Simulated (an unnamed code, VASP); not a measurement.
# ScF3 in two plane-wave programs

One calculation is typed for both programs; each brings its own data sets and cutoff. How far apart do they land? The cell comes out of the VASP series on this material, whose earlier steps may have relaxed, scaled or displaced it; both programs get it as it stands.

Calculated with the unnamed code; plane waves, with VASP 6.6.1 beside it; relaxation of cell and atoms at LDA and relaxation of cell and atoms at PBE with D3(BJ).

**1. Set-up**

It takes space group Pm-3m (No. 221, cubic). The conventional cell has a = 3.983 Å, b = 3.983 Å, c = 3.983 Å, α = 90.00°, β = 90.00°, γ = 90.00°. Nearest to Sc lie 6 F at 1.99 Å. F has 2 Sc at 1.99 Å nearest. Farther neighbours and most contacts between anions are not listed.

As a file:

```
Sc F
1.0
     3.98282    0.00000    0.00000
     0.00000    3.98282    0.00000
     0.00000    0.00000    3.98282
Sc F
1 3
Cartesian
  0.0000 0.0000 0.0000
  0.0000 0.0000 1.9914
  0.0000 1.9914 0.0000
  1.9914 0.0000 0.0000
```

**2. VASP: relaxation of cell and atoms, LDA**

The relaxed volume is the usual yardstick between codes: its relative difference is about their pressure difference at one cell divided by the bulk modulus.

Lines of VASP's logs that name or quote its potential files are left out.

INCAR

```
SYSTEM = ScF3
PREC = Accurate
ENCUT = 520
EDIFF = 1E-06
NELM = 100
ISMEAR = 0
SIGMA = 0.03
LREAL = .FALSE.
ALGO = Normal
GGA = CA
NBANDS = 22
LORBIT = 11
LWAVE = .FALSE.
LCHARG = .FALSE.
KPAR = 4
IBRION = 2
NSW = 50
ISIF = 3
EDIFFG = -0.004
```

POSCAR

```
ScF3
1.0
    3.9828243408      0.0000000000      0.0000000000
    0.0000000000      3.9828243408      0.0000000000
    0.0000000000      0.0000000000      3.9828243408
Sc F
1 3
Direct
    0.0000000000      0.0000000000      0.0000000000
    0.0000000000      0.0000000000      0.5000000000
    0.0000000000      0.5000000000      0.0000000000
    0.5000000000      0.0000000000      0.0000000000
```

KPOINTS

```
Automatic mesh
0
Gamma
6 6 6
0 0 0
```

Potentials, in the order of the species: Sc_sv and F (LDA family, release 64).

Command:

```console
$ mpirun -np 4 vasp_std
```

Numbers of over 12 decimals in the logs are rounded to 6 here.

The log of the run:

```text
[banner, memory and clock lines left out]
running    4 mpi-ranks, on    1 nodes
 distrk:  each k-point on    1 cores,    4 groups
 distr:  one band on    1 cores,    1 groups

 POSCAR found type information on POSCAR ScF
 POSCAR found :  2 types and       4 ions
 LDA part: xc-table for (Slater(with rela. corr.)+CA(PZ))
 , standard interpolation
 POSCAR, INCAR and KPOINTS ok, starting setup
 FFT: planning ... GRIDC
 FFT: planning ... GRID_SOFT
 FFT: planning ... GRID
 WAVECAR not read
 entering main loop
       N       E                     dE             d eps       ncg     rms          rms(c)
DAV:   1     0.437449324576E+03    0.43745E+03   -0.15651E+04   880   0.153E+03
DAV:   2     0.120038414393E+02   -0.42545E+03   -0.40906E+03  1164   0.476E+02
DAV:   3    -0.325392717070E+02   -0.44543E+02   -0.43770E+02  1270   0.174E+02
DAV:   4    -0.339668584636E+02   -0.14276E+01   -0.14261E+01  1200   0.281E+01
DAV:   5    -0.339895898803E+02   -0.22731E-01   -0.22730E-01  1150   0.356E+00    0.169E+01
DAV:   6    -0.297005324267E+02    0.42891E+01   -0.14943E+01  1418   0.523E+01    0.765E+00
DAV:   7    -0.296503249128E+02    0.50208E-01   -0.11914E+00  1214   0.783E+00    0.449E+00
DAV:   8    -0.296022489845E+02    0.48076E-01   -0.38159E-01  1350   0.607E+00    0.109E+00
DAV:   9    -0.295891322584E+02    0.13117E-01   -0.32075E-02  1162   0.143E+00    0.402E-01
DAV:  10    -0.295877723303E+02    0.13599E-02   -0.64396E-03  1156   0.103E+00    0.181E-01
DAV:  11    -0.295875067311E+02    0.26560E-03   -0.52681E-03  1310   0.812E-01    0.980E-02
DAV:  12    -0.295874144101E+02    0.92321E-04   -0.90916E-04  1246   0.475E-01    0.360E-02
DAV:  13    -0.295873990361E+02    0.15374E-04   -0.37303E-05  1260   0.927E-02    0.193E-02
DAV:  14    -0.295873927100E+02    0.63261E-05   -0.40086E-05  1318   0.769E-02    0.437E-03
DAV:  15    -0.295873924840E+02    0.22599E-06   -0.94603E-07   646   0.162E-02
   1 F= -.29587392E+02 E0= -.29587392E+02  d E =-.295874E+02
 curvature:   0.00 expect dE= 0.000E+00 dE for cont linesearch  0.000E+00
 trial: gam= 0.00000 g(F)=  0.000E+00 g(S)=  0.351E-04 ort = 0.000E+00 (trialstep = 0.100E+01)
 search vector abs. value=  0.351E-04
 bond charge predicted
       N       E                     dE             d eps       ncg     rms          rms(c)
DAV:   1    -0.295877705594E+02   -0.37785E-03   -0.90925E-03  1068   0.990E-01    0.171E-01
DAV:   2    -0.295874272646E+02    0.34329E-03   -0.14625E-03  1044   0.291E-01    0.480E-02
DAV:   3    -0.295873929252E+02    0.34339E-04   -0.61782E-05  1162   0.157E-01    0.172E-02
DAV:   4    -0.295873873857E+02    0.55395E-05   -0.11933E-05  1206   0.469E-02    0.717E-03
DAV:   5    -0.295873870173E+02    0.36837E-06   -0.15731E-06   688   0.121E-02
   2 F= -.29587387E+02 E0= -.29587387E+02  d E =0.546665E-05
 trial-energy change:    0.000005  1 .order   -0.000000   -0.000035    0.000034
 step:   0.3853(harm=  0.5063)  dis= 0.00000  next Energy=   -29.587399 (dE=-0.643E-05)
 bond charge predicted
       N       E                     dE             d eps       ncg     rms          rms(c)
DAV:   1    -0.295875431833E+02   -0.15580E-03   -0.34829E-03  1068   0.616E-01    0.106E-01
DAV:   2    -0.295874122695E+02    0.13091E-03   -0.55971E-04  1050   0.183E-01    0.301E-02
DAV:   3    -0.295873991063E+02    0.13163E-04   -0.23937E-05  1154   0.975E-02    0.107E-02
DAV:   4    -0.295873969429E+02    0.21634E-05   -0.40801E-06   910   0.292E-02    0.495E-03
DAV:   5    -0.295873968980E+02    0.44945E-07   -0.19521E-06   552   0.126E-02
   3 F= -.29587397E+02 E0= -.29587397E+02  d E =-.441398E-05
 curvature:  -0.24 expect dE=-0.542E-06 dE for cont linesearch -0.542E-06
 trial: gam=-0.18979 g(F)=  0.200E-67 g(S)=  0.228E-05 ort = 0.894E-05 (trialstep = 0.877E+00)
 search vector abs. value=  0.148E-06
 reached required accuracy - stopping structural energy minimisation
```

OUTCAR, selected parts (step 2):

```text
ion  position               nearest neighbor table
   1  0.000  0.000  0.000-   2 1.99   3 1.99   4 1.99   2 1.99   3 1.99   4 1.99
   2  0.000  0.000  0.500-   1 1.99   1 1.99
   3  0.000  0.500  0.000-   1 1.99   1 1.99
   4  0.500  0.000  0.000-   1 1.99   1 1.99

  LATTYP: Found a simple cubic cell.
 ALAT       =     3.9828243408

 Subroutine GETGRP returns: Found 48 space group operations
 (whereof 48 operations were pure point group operations)

The static configuration has the point symmetry O_h .

 Found     20 irreducible k-points:

   k-points           NKPTS =     20   k-points in BZ     NKDIM =     20   number of bands    NBANDS=     22

   dimension x,y,z NGX =    30 NGY =   30 NGZ =   30
   dimension x,y,z NGXF=    60 NGYF=   60 NGZF=   60

   ENCUT  =  520.0 eV  38.22 Ry    6.18 a.u.   7.41  7.41  7.41*2*pi/ulx,y,z

   NELECT =      32.0000    total number of electrons

 k-points in reciprocal lattice and weights: Automatic mesh
   0.00000000  0.00000000  0.00000000       0.005
   0.16666667  0.00000000  0.00000000       0.028
   0.33333333  0.00000000  0.00000000       0.028
   0.50000000  0.00000000  0.00000000       0.014
   0.16666667  0.16666667  0.00000000       0.056
   0.33333333  0.16666667  0.00000000       0.111
   0.50000000  0.16666667  0.00000000       0.056
   0.33333333  0.33333333  0.00000000       0.056
   0.50000000  0.33333333  0.00000000       0.056
[...]
0.50000000  0.50000000  0.33333333       0.028
   0.50000000  0.50000000  0.50000000       0.005

 average (electrostatic) potential at core
       1 -50.8435       2 -79.4905       3 -79.4905       4 -79.4905

 E-fermi :  -3.5230

 k-point     1 :       0.0000    0.0000    0.0000
  band No.  band energies     occupation
    ...
     12      -4.3657      2.00000
     13      -4.3657      2.00000
     14      -4.2907      2.00000
     15      -4.2907      2.00000
     16      -4.2907      2.00000
     17       2.5407      0.00000
     18       2.5407      0.00000
     19       2.5407      0.00000
     20       3.9051      0.00000
     21       4.4074      0.00000
    ...

 k-point     2 :       0.1667    0.0000    0.0000
  band No.  band energies     occupation
    ...
     12      -4.4856      2.00000
     13      -4.4856      2.00000
     14      -4.3995      2.00000
     15      -4.3105      2.00000
     16      -4.3105      2.00000
     17       2.5516      0.00000
     18       2.7836      0.00000
     19       2.7836      0.00000
     20       4.2598      0.00000
     21       4.4152      0.00000
    ...

 k-point     3 :       0.3333    0.0000    0.0000
  band No.  band energies     occupation
    ...
     12      -4.7821      2.00000
     13      -4.7821      2.00000
     14      -4.4660      2.00000
     15      -4.3106      2.00000
     16      -4.3106      2.00000
     17       2.5736      0.00000
     18       3.2659      0.00000
     19       3.2659      0.00000
     20       4.4302      0.00000
     21       5.0673      0.00000
    ...

  Total       -0.0079310     -0.0079310     -0.0079310     -0.0000000     -0.0000000     -0.0000000
  in kB       -0.2012117     -0.2012117     -0.2012117     -0.0000000     -0.0000000     -0.0000000
  external PRESSURE =      -0.2012117 kB  Pullay stress =       0.0000000 kB

  energy-cutoff  :      520.00
  volume of cell :       63.15
      direct lattice vectors                 reciprocal lattice vectors
     3.982247838  0.000000000  0.000000000     0.251114456  0.000000000  0.000000000
    -0.000000000  3.982247838  0.000000000    -0.000000000  0.251114456  0.000000000
    -0.000000000 -0.000000000  3.982247838    -0.000000000 -0.000000000  0.251114456

 POSITION                                       TOTAL-FORCE (eV/Angst)
 -----------------------------------------------------------------------------------
      0.00000      0.00000      0.00000         0.000000      0.000000      0.000000
     -0.00000     -0.00000      1.99112        -0.000000     -0.000000      0.000000
     -0.00000      1.99112      0.00000         0.000000      0.000000      0.000000
      1.99112      0.00000      0.00000         0.000000      0.000000      0.000000
 -----------------------------------------------------------------------------------
    total drift:                                0.000000      0.000000      0.000000

  FREE ENERGIE OF THE ION-ELECTRON SYSTEM (eV)
  ---------------------------------------------------
  free  energy   TOTEN  =       -29.5873968980 eV

  energy  without entropy=      -29.5873968980  energy(sigma->0) =      -29.58739690

 reached required accuracy - stopping structural energy minimisation

 total charge
# of ion       s       p       d       tot
------------------------------------------
    1        2.209   6.290   1.021   9.520
    2        1.729   4.375   0.000   6.104
    3        1.729   4.375   0.000   6.104
    4        1.729   4.375   0.000   6.104
--------------------------------------------------
tot          7.397  19.415   1.021  27.833

[... 3 further parts left out ...]
```

CONTCAR:

```
ScF3
   1.00000000000000
     3.9822478383471993    0.0000000000000000    0.0000000000000000
    -0.0000000000000000    3.9822478383471993    0.0000000000000000
    -0.0000000000000000   -0.0000000000000000    3.9822478383471993
  Sc              F
     1     3
Direct
     0.0000000000000000    0.0000000000000000    0.0000000000000000
     0.0000000000000000    0.0000000000000000    0.5000000000000000
     0.0000000000000000    0.5000000000000000    0.0000000000000000
     0.5000000000000000    0.0000000000000000    0.0000000000000000
```

**3. The unnamed code: relaxation of cell and atoms, LDA**

The unnamed code runs on its default PAW (the set named soft_2) files.

The same cell, functional (in two slightly different forms), mesh and smearing now go to the unnamed code, which takes its cutoff from its data sets.

input.yaml

```yaml
crystal:
  lattice:
    - [3.9828243408, 0.0, 0.0]
    - [0.0, 3.9828243408, 0.0]
    - [0.0, 0.0, 3.9828243408]
  atoms:
    - { symbol: Sc, position: [0.0, 0.0, 0.0] }
    - { symbol: F, position: [0.0, 0.0, 0.5] }
    - { symbol: F, position: [0.0, 0.5, 0.0] }
    - { symbol: F, position: [0.5, 0.0, 0.0] }
hamiltonian:
  xc: lda
  pseudopotentials: { kind: paw }
kpoints:
  mp_grid: { grid: [6, 6, 6] }
scf:
  occupations: { method: gaussian, width: 0.03 }
relax:
  f_tol: 0.01
  max_steps: 60
  cell: { stress_tol: 0.05 }
output:
  forces: true
  stress: true
```

Command:

```console
$ dft run input.yaml --threads 4 --pin off --max-ram 9216MiB --backend cpu --events-out ev --progress --plain --runs-dir out
```

The log of the run:

```text
Engine: dft, x86_64-unknown-linux-gnu
Pseudopotentials: kind: paw
Pseudopotential: Sc, paw, valence charge 11, recommended cutoff 420 eV (normal), Sc.paw
Pseudopotential: F, paw, valence charge 7, recommended cutoff 420 eV (normal), F.paw
Functional definition: SPW92
  exchange = slater_x
  correlation = pw_c
Crystal: 4 atoms, lattice volume = 63.179 Å³
Basis set: ecut = 420 eV, 1237 PW (Γ)
Bands: 20, of which v1, the nominal top of the filled ones, is band 16 counted from 1 (15 counted from 0)
Symmetry: 48 space group operations
Space group: Pm-3m (ITA 221), of the structure as read, at distance tolerance 4.0e-5 Å
k-points: 20 of 216
Non-local potential: Sc, projectors of the file, l = 0: 3, l = 1: 2, l = 2: 3, l = 3: 1
Non-local potential: F, projectors of the file, l = 0: 2, l = 1: 2, l = 2: 1
PAW form: soft (Blöchl's): semilocal exchange-correlation on the pseudo side does not see the compensation charge
PAW frozen core: Sc, regenerated for the run's functional, and the local potential with it (the file was generated under x = pbe(κ = 0.804, μ = 0.219515), c = pbe(β = 0.066725))
PAW frozen core: F, regenerated for the run's functional, and the local potential with it (the file was generated under x = pbe(κ = 0.804, μ = 0.219515), c = pbe(β = 0.066725))
PAW one-centre angular grid: Sc, 590 points (default); XC on 64 Gauss nodes
PAW one-centre angular grid: F, 110 points (default); XC on 64 Gauss nodes
Initial density: superposition of atomic densities (neutral atoms: chi_scale 0, normalization atom), corrected by the library's trained network
Initial wavefunctions: pseudopotential atomic-orbital guess
Functional: x = slater, c = lda
SCF iter   1: F=—  HF=-4477.844838 eV  |F-HF|=—  |Δ(HF+E_count)|=         —  Δρ=1.83e-2  dr2=1.52e-1  ethr=1.77e-3  ⟨swp⟩=5.8  Hψ=1790  notcnv=0
preconditioner: auto → Resta (q_TF=auto, 2.436 Å⁻¹)  ε∞=3.2  [insulator: Δε(μ)=6.017 eV  Ē_g=17.065 eV  σ=0.030 eV  W_gap=1.00  n_scr=18 (ndim 8)  ℏωp=25.6 eV  f_vac=0.286  D(μ)=0.00/eV (n_scr^D=0)  ε∞_Penn≈3.2]
SCF iter   2: F=—  HF=-4477.805660 eV  |F-HF|=—  |Δ(HF+E_count)|=   3.92e-2  Δρ=5.87e-3  dr2=8.49e-3  ethr=4.76e-4  ⟨swp⟩=2.0  Hψ=821  notcnv=0
SCF iter   3: F=—  HF=-4477.803147 eV  |F-HF|=—  |Δ(HF+E_count)|=   2.51e-3  Δρ=1.93e-3  dr2=1.30e-3  ethr=2.65e-5  ⟨swp⟩=2.0  Hψ=660  notcnv=0
SCF iter   4: F=—  HF=-4477.802755 eV  |F-HF|=—  |Δ(HF+E_count)|=   3.92e-4  Δρ=3.15e-4  dr2=4.75e-5  ethr=4.07e-6  ⟨swp⟩=2.3  Hψ=768  notcnv=0
SCF iter   5: F=—  HF=-4477.802753 eV  |F-HF|=—  |Δ(HF+E_count)|=   2.58e-6  Δρ=3.76e-5  dr2=1.25e-6  ethr=1.48e-7  ⟨swp⟩=2.0  Hψ=592  notcnv=0
SCF iter   6: F=—  HF=-4477.802754 eV  |F-HF|=—  |Δ(HF+E_count)|=   1.56e-6  Δρ=1.30e-5  dr2=1.28e-7  ethr=3.13e-10  ⟨swp⟩=4.2  Hψ=1395  notcnv=0
SCF iter   7: F=-4477.802755 eV  HF=-4477.802754 eV  |F-HF|=1.92e-8  |Δ(HF+E_count)|=   1.25e-7  Δρ=2.91e-6  dr2=6.66e-9  ethr=3.13e-10  ⟨swp⟩=3.9  Hψ=1203  notcnv=0
SCF 1 converged in 7 iterations: F = -4477.802755 eV  dr2 = 6.66e-9
  greatest PAW one-centre occupation: 0.998 electrons in one spin orbital (limit 2), on the Sc atom at site 0 (counted from 0), in its partial waves of l = 0
relax step   1: F+E_penalty+E_count = -4477.80275451 eV  Δ(F+E_penalty+E_count) = +0.000e0 eV  max|allowed force component| = 9.766e-30 eV/Å  Δτ_max = 0.0000 Å  P = -0.788 GPa  Ω = 63.179 Å³  (7 SCF iters, dr2 threshold 1.00e-7 eV, accepted)
[...]
relax step   2: F+E_penalty+E_count = -4477.80524706 eV  Δ(F+E_penalty+E_count) = -2.493e-3 eV  max|allowed force component| = 4.462e-30 eV/Å  Δτ_max = 0.0000 Å  P = -0.224 GPa  Ω = 62.866 Å³  energy of the carried Pulay correction = +1.502e-3 eV  (5 SCF iters, dr2 threshold 4.00e-7 eV, accepted)
[...]
relax step   3: F+E_penalty+E_count = -4477.80592899 eV  Δ(F+E_penalty+E_count) = -6.819e-4 eV  max|allowed force component| = 5.487e-30 eV/Å  Δτ_max = 0.0000 Å  P = +0.001 GPa  Ω = 62.743 Å³  energy of the carried Pulay correction = +2.097e-3 eV  (5 SCF iters, dr2 threshold 1.26e-7 eV, accepted)
[...]
relax step   4: F+E_penalty+E_count = -4477.80379299 eV  Δ(F+E_penalty+E_count) = +2.136e-3 eV  max|allowed force component| = 7.710e-30 eV/Å  Δτ_max = 0.0000 Å  P = -0.062 GPa  Ω = 62.743 Å³  stress off target by 6.24e-2 GPa  SCF on the basis re-selected at this cell (its energy is not comparable with the rows above)  (6 SCF iters)
[...]
relax step   5: F+E_penalty+E_count = -4477.80396461 eV  Δ(F+E_penalty+E_count) = -1.716e-4 eV  max|allowed force component| = 5.485e-30 eV/Å  Δτ_max = 0.0000 Å  P = -0.002 GPa  Ω = 62.709 Å³  energy of the carried Pulay correction = +1.648e-4 eV  (5 SCF iters, dr2 threshold 9.74e-9 eV, accepted)
[...]
relax step   6: F+E_penalty+E_count = -4477.80373442 eV  Δ(F+E_penalty+E_count) = +2.302e-4 eV  max|allowed force component| = 2.293e-30 eV/Å  Δτ_max = 0.0000 Å  P = -0.005 GPa  Ω = 62.709 Å³  stress off target by 4.88e-3 GPa  SCF on the basis re-selected at this cell (its energy is not comparable with the rows above)  (5 SCF iters)
basis re-selected at this cell: Δ(F+E_penalty+E_count) = +2.302e-4 eV, ΔP = -0.003 GPa vs the last step (what re-selecting the basis moved, of the pressure what is left beyond the Pulay correction that the steps carried, after the strain that the cell walked since its last selection, with what the two solves' SCF thresholds leave and, on support functions, any second-order correction that the steps lacked; it is no m [...]
SCF converged after 5 iterations
Free energy (F): -4477.803734 eV
Harris-Foulkes:  -4477.803734 eV  (|F-HF|=1.82e-11)
Internal energy: -4477.803734 eV  (E = F + TS)
E sigma→0 (E₀):  -4477.803734 eV
Fermi energy:    2.803081 eV
--- Per-component energies (eV) ---
  E_band       = -389.216140
  E_kinetic    = 878.505625
  E_local      = -3346.660580  (includes V_loc(G=0)·N_el)
  E_nonlocal   = 307.735487
  E_hartree    = 1259.612183
  E_xc         = -338.015612
  E_vxc        = -432.648626  (∫ρ·V_xc dr)
  E_paw        = -1470.937179  (= ΣΔE_a)
  E_vpaw       = -315.378365  (= ΣTr[D̂ρ^β])
  E_aug_tail   = 0.006079  (compensation charges beyond the density's cutoff)
  E_ewald      = -1768.694414
  E_core_change = 0.644678  (= ΣΔE_core)
  E_smearing   = -0.000000  (= −TS)
  E_closure    = -0.000000  (closes the sum)
  Σ components = -4477.803734   (vs F -4477.803734, Δ=0.00e0)
--- Forces (eV/Å), atoms counted from 1 ---
  atom   1  Sc    -0.00000000     0.00000000     0.00000000
  atom   2  F      0.00000000    -0.00000000    -0.00000000
  atom   3  F     -0.00000000    -0.00000000    -0.00000000
  atom   4  F     -0.00000000    -0.00000000    -0.00000000
  max |Σ_I F_I| component: 3.81e-30 eV/Å
--- Stress (GPa, compression-positive) ---
       -0.004882       0.000000       0.000000
        0.000000      -0.004882      -0.000000
        0.000000      -0.000000      -0.004882
  P = ⅓ Tr σ = -0.0049 GPa (-0.049 kbar)
--- Relaxed structure (4 steps of the walk, 4 accepted, 2 SCFs on fresh bases) ---
  F+E_penalty+E_count = -4477.80373442 eV   max|allowed force component| = 2.293e-30 eV/Å   (the final SCF, on the basis selected at the relaxed cell)
  cell:  # Å, volume = 62.7086 Å³
    - [3.972912, 0, 0]
    - [0, 3.972912, 0]
    - [0, 0, 3.972912]
  atoms:
    - { symbol: Sc, position: [0, 0, 0] }
    - { symbol: F, position: [0, 0, 0.5] }
    - { symbol: F, position: [0, 0.5, 0] }
    - { symbol: F, position: [0.5, 0, 0] }
```

Elapsed: 13 s, on 4 threads of AMD EPYC 9R45 (Zen 5), shared host; peak memory 0.46 GiB; 3.6 s of CPU time.

**4. Comparison**

Known differences besides the PAW data sets themselves: the two LDA forms differ slightly; both relaxations stop at a tolerance, which leaves soft axes loose, and VASP keeps its plane-wave basis; the cutoff is 420 eV in the unnamed code and 520 eV in VASP; the unnamed code makes its cores anew for this functional, VASP keeps those of its LDA data sets; the unnamed code adds a Pulay correction to the stress that steers its cell, VASP none. Total energies have different zeros and are not compared.

Compared:

```tsv
quantity	unnamed code	VASP	difference
volume (Å³)	62.71	63.15	-0.70 %
edge a after relaxation, in the typed setting (Å)	3.973	3.982	-0.23 %
```

The walks stopped with 0.00 GPa left in the unnamed code and -0.02 GPa in VASP; each walk ends within a tolerance, so the volume difference is uncertain by about these residues over the bulk modulus, most in soft cells.

(Continued in part 2 of 2.)

[Lines on the potential files, build, host, timing and source positions are cut from VASP's logs without a mark.]

[Logs are printed without paths, hosts, clocks, repeated set-up lines and the standing remarks that a program may print on its own settings, such as how far it seeks lower states.]

[Hosts, paths, dates, database ids (printed as entryN), source tags and the programs' standing remarks are cut or masked in the printed files.]
